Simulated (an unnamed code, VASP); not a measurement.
# Cross-check of CoH3 between VASP and the unnamed code, part 2 of 2

One calculation is typed for both programs; each brings its own data sets. How far apart do they land? The cell is taken from a series of runs on this material, whose earlier steps may have relaxed, scaled, displaced or heated it; both programs get it as it stands.

VASP 6.6.1 and the unnamed code.

So far. Step 5 (VASP: single point, PBE, pair 2): The run ends at a pressure of 14.20 GPa, with forces up to 1.3 eV/Å. Step 6 (unnamed code: single point, PBE, pair 2): The run ends at a pressure of 14.05 GPa, with forces up to 1.3 eV/Å.

**7. Differences**

What differs besides the data sets and the points named for the pairs above, as far as they apply: the data sets hold 20 valence electrons in the unnamed code (on norm-conserving files, of PseudoDojo where its log says so) and 12 in VASP. Total energies have different zeros and are not compared.

Compared:

| quantity | unnamed code | VASP | difference |
| --- | --- | --- | --- |
| pressure (GPa) | 14.05 | 14.20 | -0.15 |

Forces (eV/Å; atoms numbered as in POSCAR):

| atom | unnamed code x, y, z | VASP x, y, z |
| --- | --- | --- |
| Co1 | 0.729, -0.729, -0.729 | 0.755, -0.755, -0.755 |
| H2 | 0.052, 0.391, 0.391 | 0.057, 0.406, 0.406 |
| H3 | -0.391, -0.052, 0.391 | -0.406, -0.057, 0.406 |
| H4 | -0.391, 0.391, -0.052 | -0.406, 0.406, -0.057 |

The forces differ by 17 meV/Å r.m.s., which is 3.6 % of the r.m.s. force of 0.475 eV/Å (both taken over all components).

**8. What the set-up changes**

Further runs change the set-up of one program: the unnamed code's method, potentials or start, or VASP's data sets, cutoff or form of LDA. The table gives the unnamed code less VASP for each quantity, since a change that brings one quantity closer may part another.

| run | r.m.s. force difference (meV/Å) | pressure (GPa) |
| --- | --- | --- |
| as above | 17 | -0.15 |
| VASP with the data sets Co_sv and H | 5.2 | 2.4 |

**9. The unnamed code: single point, PBE, pair 3**

A single point takes one fixed geometry, so differences don't come from the geometry; what else differs is listed under the comparison.

The cell is taken from a series of runs on this material, whose earlier steps may have relaxed, scaled, displaced or heated it; both programs get it as it stands.

The input, input.yaml:

```yaml
crystal:
  lattice:
    - [2.6121745813, 0.0, 0.0]
    - [0.0, 2.6121745813, 0.0]
    - [0.0, 0.0, 2.6121745813]
  atoms:
    - { symbol: Co, position: [0.0, -0.002554723, -0.002554723] }
    - { symbol: H, position: [0.0, 0.5595532523, 0.5595532523] }
    - { symbol: H, position: [0.5, 0.0302565752, 0.5595532523] }
    - { symbol: H, position: [0.5, 0.5595532523, 0.0302565752] }
kpoints:
  mp_grid: { grid: [16, 16, 16] }
hamiltonian:
  xc: pbe
  pseudopotentials: { kind: nc }
scf:
  occupations: { method: methfessel_paxton, width: 0.2 }
output:
  forces: true
  stress: true
  eigenvalues: true
```

On the command line:

```sh
dft run input.yaml --threads 4 --pin off --max-ram 7168MiB --backend cpu --events-out ev --progress --plain --runs-dir out
```

Numbers of over 12 decimals in the logs are rounded to 6 here.

What it wrote:

```text
[...]
Crystal: 4 atoms, lattice volume = 17.824 Å³
Basis set: ecut = 1306.14654 eV, 1935 PW (Γ), exchange–correlation on 64×64×64 points (8 copies of the dense FFT grid, shifted against one another)
Bands: 14, of which v1, the nominal top of the filled ones, is band 10 counted from 1 (9 counted from 0)
Symmetry: 4 space group operations
[...]
--- Band table (eV; the first three rows and the last of 657) ---
  k-point 0: bands = [... 6 lower, 9.4102, 13.1354, 13.1425, 13.1513, 19.5142, 19.9634, 24.4262, 24.5039]
  k-point 1: bands = [... 6 lower, 9.4124, 13.0870, 13.1015, 13.1507, 19.0962, 19.8492, 24.4235, 24.6361]
  k-point 2: bands = [... 6 lower, 9.4628, 12.9533, 12.9778, 13.1594, 18.0144, 19.6793, 24.6162, 25.0231]
  k-point 656: bands = [... 6 lower, 7.7415, 13.7408, 13.7778, 17.0512, 17.3490, 18.4048, 19.1512, 19.8049]
[key lines of the parts left out:]
SCF converged after 8 iterations
Free energy (F): -4210.919289 eV
Fermi energy:    14.058461 eV
P = ⅓ Tr σ = 4.5356 GPa (45.356 kbar)
```

The job ended after 18 s (4 threads of Arm Neoverse V1, shared host; peak memory 0.87 GiB).

The run ends at a pressure of 4.54 GPa, with forces up to 0.19 eV/Å.

**10. VASP: single point, PBE, pair 3**

The same cell, functional, mesh and smearing now go to VASP, with its own data sets.

The input, INCAR:

```
SYSTEM = CoH3
PREC = Accurate
ENCUT = 600
EDIFF = 1E-06
NELM = 120
ISMEAR = 1
SIGMA = 0.2
LREAL = .FALSE.
ALGO = Normal
GGA = PE
NBANDS = 12
LASPH = .TRUE.
LORBIT = 11
LWAVE = .FALSE.
LCHARG = .FALSE.
ISIF = 2
GGA_COMPAT = .FALSE.
KPAR = 2
```

The input, POSCAR:

```
CoH3
1.0
    2.6121745813      0.0000000000      0.0000000000
    0.0000000000      2.6121745813      0.0000000000
    0.0000000000      0.0000000000      2.6121745813
Co H
1 3
Direct
    0.0000000000      0.9974452770      0.9974452770
    0.0000000000      0.5595532523      0.5595532523
    0.5000000000      0.0302565752      0.5595532523
    0.5000000000      0.5595532523      0.0302565752
```

The input, KPOINTS:

```
Automatic mesh
0
Gamma
16 16 16
0 0 0
```

PAW data sets: Co and H (PBE family, release 64).

On the command line:

```sh
mpirun -np 2 vasp_std
```

What it wrote:

```text
[... set-up lines as in an earlier step ...]
 entering main loop
       N       E                     dE             d eps       ncg     rms          rms(c)
DAV:   1     0.417663182520E+02    0.41766E+02   -0.61646E+03 15888   0.129E+03
DAV:   2    -0.160459318079E+02   -0.57812E+02   -0.53614E+02 16524   0.212E+02
DAV:   3    -0.180635168475E+02   -0.20176E+01   -0.20034E+01 18280   0.464E+01
DAV:   4    -0.180852713885E+02   -0.21755E-01   -0.21746E-01 17892   0.429E+00
[...]
DAV:  11    -0.161990335844E+02    0.44265E-06   -0.12183E-04 18324   0.156E-01    0.198E-02
DAV:  12    -0.161990313977E+02    0.21868E-05   -0.73605E-06 17076   0.289E-02    0.290E-03
DAV:  13    -0.161990308722E+02    0.52550E-06   -0.39021E-07  9300   0.921E-03
   1 F= -.16199031E+02 E0= -.16199460E+02  d E =0.128760E-02
```

OUTCAR, selected parts (step 10):

```text
  Total        0.1824046      0.6495334      0.6495334      0.0000000      0.3091201      0.0000000
  in kB       16.3960736     58.3855621     58.3855621      0.0000000     27.7863355      0.0000000
  external PRESSURE =      44.3890659 kB  Pullay stress =       0.0000000 kB

 POSITION                                       TOTAL-FORCE (eV/Angst)
 -----------------------------------------------------------------------------------
      0.00000      2.60550      2.60550         0.000000      0.114624      0.114624
      0.00000      1.46165      1.46165         0.000000     -0.141843     -0.141843
      1.30609      0.07904      1.46165         0.000000      0.025437      0.001783
      1.30609      1.46165      0.07904         0.000000      0.001783      0.025437
 -----------------------------------------------------------------------------------
    total drift:                                0.000000      0.000063      0.000062

  FREE ENERGIE OF THE ION-ELECTRON SYSTEM (eV)
  ---------------------------------------------------
  free  energy   TOTEN  =       -16.1990308722 eV

  energy  without entropy=      -16.2003184679  energy(sigma->0) =      -16.19946007

[... 1 part as in an earlier step ...]

[... 2 further parts left out ...]
[key lines of the parts left out:]
E-fermi :   8.2295
```

The run ends at a pressure of 4.44 GPa, with forces up to 0.20 eV/Å.

**11. Comparison**

What differs besides the data sets and the points named for the pairs above, as far as they apply: the data sets hold 20 valence electrons in the unnamed code (on norm-conserving files, of PseudoDojo where its log says so) and 12 in VASP. Total energies have different zeros and are not compared.

The two programs side by side:

| quantity | unnamed code | VASP | difference |
| --- | --- | --- | --- |
| pressure (GPa) | 4.54 | 4.44 | +0.10 |

Forces (eV/Å; atoms numbered as in POSCAR):

| atom | unnamed code x, y, z | VASP x, y, z |
| --- | --- | --- |
| Co1 | 0.000, 0.100, 0.100 | 0.000, 0.115, 0.115 |
| H2 | 0.000, -0.132, -0.132 | 0.000, -0.142, -0.142 |
| H3 | 0.000, 0.026, 0.006 | 0.000, 0.025, 0.002 |
| H4 | 0.000, 0.006, 0.026 | 0.000, 0.002, 0.025 |

The forces differ by 7.2 meV/Å r.m.s., which is 9.5 % of the r.m.s. force of 0.075 eV/Å (both taken over all components).

**12. What came out**

```json
{
 "r.m.s. force difference (single point, PBE, pair 1)": "8.8 meV/Å",
 "r.m.s. force difference (single point, PBE, pair 2)": "3.6 % of the r.m.s. force",
 "r.m.s. force difference (single point, PBE, pair 3)": "7.2 meV/Å"
}
```

What this shows: The r.m.s. force difference is 3.6 % of the r.m.s. force (single point, PBE, pair 2), beyond the 3 % picked in this series as the mark of a large difference. The data sets hold unlike numbers of valence electrons (20 in the unnamed code and 12 in VASP), so part of the differences may come from the potentials. Single point, PBE, pair 2, VASP with the data sets Co_sv and H: r.m.s. force difference goes from 17 to 5.2 meV/Å; the difference in pressure goes from -0.15 to 2.4 GPa. 5 further pairs of this series are not shown here. Such differences can come from data sets, numerical settings and the points named under the comparisons, not from the functional's error against experiment.

[Lines on the potential files, build, host, timing and source positions are cut from VASP's logs without a mark.]

[Logs are printed without paths, hosts, clocks, repeated set-up lines and the standing remarks that a program may print on its own settings, such as how far it seeks lower states.]

[Hosts, paths, dates, database ids (printed as entryN), source tags and the programs' standing remarks are cut or masked in the printed files.]

[VASP runs that did not converge can be left out without a line of their own.]
